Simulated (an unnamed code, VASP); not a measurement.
## Cross-check of K4Ca4HF12 between VASP and the unnamed code

Wanted: the spread between two codes on one cell, functional and k mesh. The structure shown is the end of the unnamed-code relaxation below.

Program: the unnamed code. Level of theory: plane waves, with VASP 6.6.1 beside it; electric field gradients at PBE. Results are calculated unless marked as measured.

## (1) The structure

The cell holds 21 atoms: 4 Ca, 4 K, 12 F and 1 H. Cell: a = 7.763 Å, b = 7.763 Å, c = 7.763 Å, α = 70.5°, β = 109.5°, γ = 70.5°. It derives from KCaF3. Nearest the centre at fractional (-0.002, 0.260, 0.253): H21 at 0.29 Å, F9 at 2.37 Å, K5 at 2.38 Å, F17 at 2.39 Å, F18 at 2.48 Å, F11 at 2.50 Å, K8 at 2.85 Å, Ca1 at 3.05 Å.

## (2) the unnamed code: relaxation, PBE

The unnamed code runs on its default PAW (the set named soft_2) files.

This run makes the geometry at which the two programs are then compared.

Input file input.yaml:

```yaml
crystal:
  lattice:
    - [-4.481726, 4.481726, -4.481726]
    - [-4.481726, -4.481726, -4.481726]
    - [-4.481726, -4.481726, 4.481726]
  atoms:
    - { symbol: Ca, position: [0.0, 0.5, 0.5] }
    - { symbol: Ca, position: [0.5, 0.5, 0.0] }
    - { symbol: Ca, position: [0.5, 0.0, 0.5] }
    - { symbol: Ca, position: [0.0, 0.0, 0.0] }
    - { symbol: K, position: [0.0, 0.0, 0.5] }
    - { symbol: K, position: [0.5, 0.0, 0.0] }
    - { symbol: K, position: [0.5, 0.5, 0.5] }
    - { symbol: K, position: [0.0, 0.5, 0.0] }
    - { symbol: F, position: [0.75, 0.5, 0.25] }
    - { symbol: F, position: [0.25, 0.5, 0.75] }
    - { symbol: F, position: [0.25, 0.0, 0.25] }
    - { symbol: F, position: [0.75, 0.0, 0.75] }
    - { symbol: F, position: [0.0, 0.25, 0.75] }
    - { symbol: F, position: [0.5, 0.25, 0.25] }
    - { symbol: F, position: [0.5, 0.75, 0.75] }
    - { symbol: F, position: [0.0, 0.75, 0.25] }
    - { symbol: F, position: [0.25, 0.25, 0.5] }
    - { symbol: F, position: [0.75, 0.25, 0.0] }
    - { symbol: F, position: [0.75, 0.75, 0.5] }
    - { symbol: F, position: [0.25, 0.75, 0.0] }
    - { symbol: H, position: [-0.00223, 0.25975, 0.25306], spin: 0.8 }
magnetization:
  spin_polarized: true
kpoints:
  mp_grid: { grid: [2, 2, 2] }
scf:
  lower_state_search: "off"
  occupations: { method: fermi_dirac, width: 0.02 }
hamiltonian:
  xc: pbe
output:
  efg:
    contact_densities: true
    quadrupole_moments_barn: { Ca: -0.0408, K: 0.0603 }
  forces: true
  write_density: true
  write_potential: true
  elf: true
  volumetric_format: npy
relax:
  f_tol: 0.03
  max_steps: 35
```

On the command line:

```sh
> dft run input.yaml --threads 2 --pin off --max-ram 5120MiB --backend cpu --events-out ev --progress --plain --runs-dir out
```

Numbers of over 12 decimals in the logs are rounded to 6 here.

Log:

```text
Engine: dft, aarch64-unknown-linux-gnu
Pseudopotentials: kind: paw
Pseudopotential: Ca, paw, valence charge 10, recommended cutoff 420 eV (normal), Ca.paw
Pseudopotential: K, paw, valence charge 9, recommended cutoff 420 eV (normal), K.paw
Pseudopotential: F, paw, valence charge 7, recommended cutoff 420 eV (normal), F.paw
Pseudopotential: H, paw, valence charge 1, recommended cutoff 420 eV (normal), H.paw
Functional definition: PBE
  parameter kappa = 0.804
  parameter beta = 0.066725
  exchange = pbe_x(kappa = kappa, mu = beta*pi^2/3)
  correlation = pbe_c(beta = beta)
Crystal: 21 atoms, lattice volume = 360.077 Å³
Basis set: ecut = 420 eV, 7011 PW (Γ), exchange–correlation on 108×108×108 points (8 copies of the dense FFT grid, shifted against one another)
Bands: 102, of which v1, the nominal top of the filled ones, is band 81 counted from 1 (80 counted from 0)
Symmetry: 1 space group operations
Space group: P1 (ITA 1), of the structure as read, at distance tolerance 7.1e-5 Å
Magnetic group: BNS 1.1 (UNI 1), of the structure as read, at distance tolerance 7.1e-5 Å
k-points: 8
Non-local potential: Ca, projectors of the file, l = 0: 3, l = 1: 2, l = 2: 2
Non-local potential: K, projectors of the file, l = 0: 3, l = 1: 2, l = 2: 2
Non-local potential: F, projectors of the file, l = 0: 2, l = 1: 2, l = 2: 1
Non-local potential: H, projectors of the file, l = 0: 2, l = 1: 1
PAW form: soft (Blöchl's): semilocal exchange-correlation on the pseudo side does not see the compensation charge
PAW one-centre angular grid: Ca, 110 points (default); XC on 64 Gauss nodes
PAW one-centre angular grid: K, 110 points (default); XC on 64 Gauss nodes
PAW one-centre angular grid: F, 110 points (default); XC on 64 Gauss nodes
PAW one-centre angular grid: H, 110 points (default); XC on 64 Gauss nodes
Initial density: superposition of atomic densities (chi_scale 0.1, normalization cell, long waves kept (reshape's long-wave potential 0.02 eV rms))
Starting moments: Σ|m| = 0.8 μB on 1 of 21 sites
Initial wavefunctions: pseudopotential atomic-orbital guess
Functional: x = pbe(κ = 0.804, μ = 0.219515), c = pbe(β = 0.066725)
SCF iter   1: F=—  HF=-23193.685216 eV  |F-HF|=—  |Δ(HF+E_count)|=         —  Δρ=8.70e-2 (↑8.40e-2 ↓8.70e-2)  dr2=9.98e1  dr2_m=5.95e-2  M=1.000 μB ∫|m|=1.026 μB  β_m=0.30  ethr=3.10e-3  ⟨swp⟩=13.1  Hψ=9190  notcnv=0  defer=35
preconditioner: auto → Resta (q_TF=auto, 2.386 Å⁻¹)  ε∞=4.0  [insulator: Δε(μ)=1.204 eV  Ē_g=12.374 eV  σ=0.020 eV  W_gap=1.00  n_scr=78 (ndim 8)  ℏωp=21.5 eV  f_vac=0.000  D(μ)=0.00/eV (n_scr^D=0)  ε∞_Penn≈4.0]
spin=Collinear: Resta preconditioning applied to the charge; magnetization (m = ρ↑ − ρ↓) channel mixes plain (no charge-response kernel on spin).
SCF iter   2: F=—  HF=-23171.671524 eV  |F-HF|=—  |Δ(HF+E_count)|=    2.20e1  Δρ=2.29e-2 (↑2.29e-2 ↓2.28e-2)  dr2=1.15e1  dr2_m=3.01e-2  M=1.000 μB ∫|m|=1.016 μB  β_m=1.00  ethr=3.10e-3  ⟨swp⟩=4.0  Hψ=3899  notcnv=0  defer=250
SCF iter   3: F=—  HF=-23168.720209 eV  |F-HF|=—  |Δ(HF+E_count)|=    2.95e0  Δρ=1.37e-2 (↑1.37e-2 ↓1.34e-2)  dr2=4.05e0  dr2_m=7.60e-3  M=1.000 μB ∫|m|=1.038 μB  β_m=1.00  ethr=3.10e-3  ⟨swp⟩=3.4  Hψ=2804  notcnv=0  defer=251
SCF iter   4: F=—  HF=-23167.323688 eV  |F-HF|=—  |Δ(HF+E_count)|=    1.40e0  Δρ=6.68e-3 (↑6.53e-3 ↓6.68e-3)  dr2=3.72e-1  dr2_m=1.01e-3  M=1.000 μB ∫|m|=1.033 μB  β_m=1.00  ethr=2.52e-3  ⟨swp⟩=8.8  Hψ=4960  notcnv=0  defer=255
SCF iter   5: F=—  HF=-23167.332442 eV  |F-HF|=—  |Δ(HF+E_count)|=   8.75e-3  Δρ=2.78e-3 (↑2.78e-3 ↓2.77e-3)  dr2=8.66e-2  dr2_m=6.03e-5  M=1.000 μB ∫|m|=1.035 μB  β_m=0.30  ethr=2.31e-4  ⟨swp⟩=6.1  Hψ=3231  notcnv=0  defer=259
Mixer restart at iter 5: flushing history
spin-set hold released at iteration 5 (site moments contracting): the magnetisation degrees of freedom join the quasi-Newton model from the next iteration; the mixer history was flushed
SCF iter   6: F=—  HF=-23167.339156 eV  |F-HF|=—  |Δ(HF+E_count)|=   6.71e-3  Δρ=1.77e-3 (↑1.77e-3 ↓1.77e-3)  dr2=4.48e-2  dr2_m=4.09e-5  M=1.000 μB ∫|m|=1.036 μB  β_m=0.58  ethr=5.38e-5  ⟨swp⟩=5.9  Hψ=2358  notcnv=0  defer=262
SCF iter   7: F=—  HF=-23167.360697 eV  |F-HF|=—  |Δ(HF+E_count)|=   2.15e-2  Δρ=7.57e-4 (↑7.57e-4 ↓7.57e-4)  dr2=8.33e-3  dr2_m=5.04e-6  M=1.000 μB ∫|m|=1.037 μB  β_m=0.64  ethr=2.78e-5  ⟨swp⟩=3.2  Hψ=2109  notcnv=0  defer=254
SCF iter   8: F=—  HF=-23167.367103 eV  |F-HF|=—  |Δ(HF+E_count)|=   6.41e-3  Δρ=1.16e-4 (↑1.14e-4 ↓1.16e-4)  dr2=2.11e-4  dr2_m=1.78e-7  M=1.000 μB ∫|m|=1.037 μB  β_m=0.82  ethr=5.17e-6  ⟨swp⟩=2.4  Hψ=2467  notcnv=0  defer=253
SCF iter   9: F=—  HF=-23167.367550 eV  |F-HF|=—  |Δ(HF+E_count)|=   4.47e-4  Δρ=3.55e-5 (↑3.55e-5 ↓3.45e-5)  dr2=2.32e-5  dr2_m=4.53e-8  M=1.000 μB ∫|m|=1.037 μB  β_m=0.91  ethr=1.31e-7  ⟨swp⟩=2.4  Hψ=2668  notcnv=0  defer=252
[...]
atom   8  K  V_zz =    +1.878329   η = 0.0012   by run symmetry: allowed   C_q = +2.7387 MHz
            electrostatic potential = -2063.868586 V   contact ρ = 34766.735573 e/Å³   contact ρ_s (e/Å³): all electrons +0.256847, valence +0.260667
  atom   9  F  V_zz =    +1.087280   η = 0.8721   by run symmetry: allowed
            electrostatic potential = -735.797309 V   contact ρ = 3126.882092 e/Å³   contact ρ_s (e/Å³): all electrons +0.150171, valence +0.197677
  atom  10  F  V_zz =    +1.452315   η = 0.4174   by run symmetry: allowed
            electrostatic potential = -735.839409 V   contact ρ = 3126.706389 e/Å³   contact ρ_s (e/Å³): all electrons +0.002426, valence +0.003112
  atom  11  F  V_zz =    +1.094273   η = 0.8676   by run symmetry: allowed
            electrostatic potential = -735.800709 V   contact ρ = 3126.876392 e/Å³   contact ρ_s (e/Å³): all electrons +0.145493, valence +0.191611
  atom  12  F  V_zz =    +1.450815   η = 0.4274   by run symmetry: allowed
            electrostatic potential = -735.837660 V   contact ρ = 3126.706354 e/Å³   contact ρ_s (e/Å³): all electrons +0.002416, valence +0.003100
  atom  13  F  V_zz =    +1.704627   η = 0.2998   by run symmetry: allowed
            electrostatic potential = -735.983733 V   contact ρ = 3126.769282 e/Å³   contact ρ_s (e/Å³): all electrons +0.010694, valence +0.015377
  atom  14  F  V_zz =    +1.697824   η = 0.2700   by run symmetry: allowed
            electrostatic potential = -735.986319 V   contact ρ = 3126.773427 e/Å³   contact ρ_s (e/Å³): all electrons +0.011357, valence +0.016282
  atom  15  F  V_zz =    +1.703424   η = 0.2889   by run symmetry: allowed
            electrostatic potential = -735.983645 V   contact ρ = 3126.770591 e/Å³   contact ρ_s (e/Å³): all electrons +0.010953, valence +0.015732
  atom  16  F  V_zz =    +1.694533   η = 0.2599   by run symmetry: allowed
            electrostatic potential = -735.986970 V   contact ρ = 3126.775265 e/Å³   contact ρ_s (e/Å³): all electrons +0.011639, valence +0.016669
  atom  17  F  V_zz =    +1.081041   η = 0.8793   by run symmetry: allowed
            electrostatic potential = -735.793438 V   contact ρ = 3126.885646 e/Å³   contact ρ_s (e/Å³): all electrons +0.153583, valence +0.202068
  atom  18  F  V_zz =    +1.100393   η = 0.8645   by run symmetry: allowed
            electrostatic potential = -735.803989 V   contact ρ = 3126.873136 e/Å³   contact ρ_s (e/Å³): all electrons +0.142686, valence +0.187979
  atom  19  F  V_zz =    +1.455776   η = 0.4100   by run symmetry: allowed
            electrostatic potential = -735.840436 V   contact ρ = 3126.706381 e/Å³   contact ρ_s (e/Å³): all electrons +0.002440, valence +0.003131
  atom  20  F  V_zz =    +1.448754   η = 0.4370   by run symmetry: allowed
            electrostatic potential = -735.836356 V   contact ρ = 3126.706015 e/Å³   contact ρ_s (e/Å³): all electrons +0.002404, valence +0.003084
  atom  21  H  V_zz =    +0.172103   η = 0.0012   by run symmetry: allowed
            electrostatic potential = -36.262079 V   contact ρ = 2.288434 e/Å³   contact ρ_s (e/Å³): all electrons +2.170604, valence +2.156751
--- Band table (eV; the first three rows and the last of 16) ---
  k-point 0 ↑: bands = [... 77 lower, 1.0170, 1.0314, 1.0498, 1.9249, 7.8768, 9.7579, 9.9103, 9.9108, ... 17 higher]
  k-point 1 ↑: bands = [... 77 lower, 0.9744, 0.9982, 1.0180, 1.9972, 8.8474, 9.2050, 10.0401, 10.0499, ... 17 higher]
  k-point 2 ↑: bands = [... 77 lower, 0.9739, 0.9983, 1.0190, 1.9970, 8.8380, 9.2176, 10.0403, 10.0519, ... 17 higher]
  k-point 7 ↓: bands = [... 77 lower, 1.0680, 1.0777, 1.0780, 5.7928, 9.5660, 9.7177, 9.8771, 9.8826, ... 17 higher]
--- Relaxed structure (10 steps of the walk, 10 accepted, 0 SCFs on fresh bases) ---
  F+E_penalty+E_count = -23168.02791479 eV   max|allowed force component| = 2.323e-2 eV/Å
  atoms:
    - { symbol: Ca, position: [8.028192334030848e-6, 0.495823, 0.498447] }
    - { symbol: Ca, position: [0.505793, 0.495917, 0.0048386] }
    - { symbol: Ca, position: [0.493744, 0.00211858, 0.498643] }
    - { symbol: Ca, position: [6.952031933654245e-6, 0.00152363, 0.00484869] }
    - { symbol: K, position: [-6.443492523211525e-5, -0.012210, 0.513093] }
    - { symbol: K, position: [0.498552, -0.00454128, 0.00753653] }
    - { symbol: K, position: [0.504315, 0.493847, 0.511648] }
    - { symbol: K, position: [-0.000358557, 0.570720, -0.070456] }
    - { symbol: F, position: [0.733860, 0.462697, 0.303751] }
    - { symbol: F, position: [0.244943, 0.542926, 0.712338] }
    - { symbol: F, position: [0.265951, -0.068682, 0.303062] }
    - { symbol: F, position: [0.754851, 0.033447, 0.711946] }
    - { symbol: F, position: [-0.00141816, 0.288970, 0.791738] }
    - { symbol: F, position: [0.419503, 0.286896, 0.210585] }
    - { symbol: F, position: [0.580056, 0.706582, 0.790822] }
    - { symbol: F, position: [-0.00138708, 0.708689, 0.211487] }
    - { symbol: F, position: [0.265689, 0.196175, 0.570092] }
    - { symbol: F, position: [0.733735, 0.197820, 0.036521] }
    - { symbol: F, position: [0.754620, 0.787869, 0.467299] }
    - { symbol: F, position: [0.244598, 0.788665, -0.043488] }
    - { symbol: H, position: [0.000773862, 0.284498, 0.218309] }
```

It took 3.1 min on 2 threads of Arm Neoverse V1, shared host; peak memory 1 GiB.

The column dr2 measures how far the density is from self-consistency, as an energy; F and HF (Harris–Foulkes) agree once it is small.

[end of part 1 of 3]

[Lines on the potential files, build, host, timing and source positions are cut from VASP's logs without a mark.]

[Logs are printed without paths, hosts, clocks, repeated set-up lines and the standing remarks that a program may print on its own settings, such as how far it seeks lower states.]

[Hosts, paths, dates, database ids (printed as entryN), source tags and the programs' standing remarks are cut or masked in the printed files.]
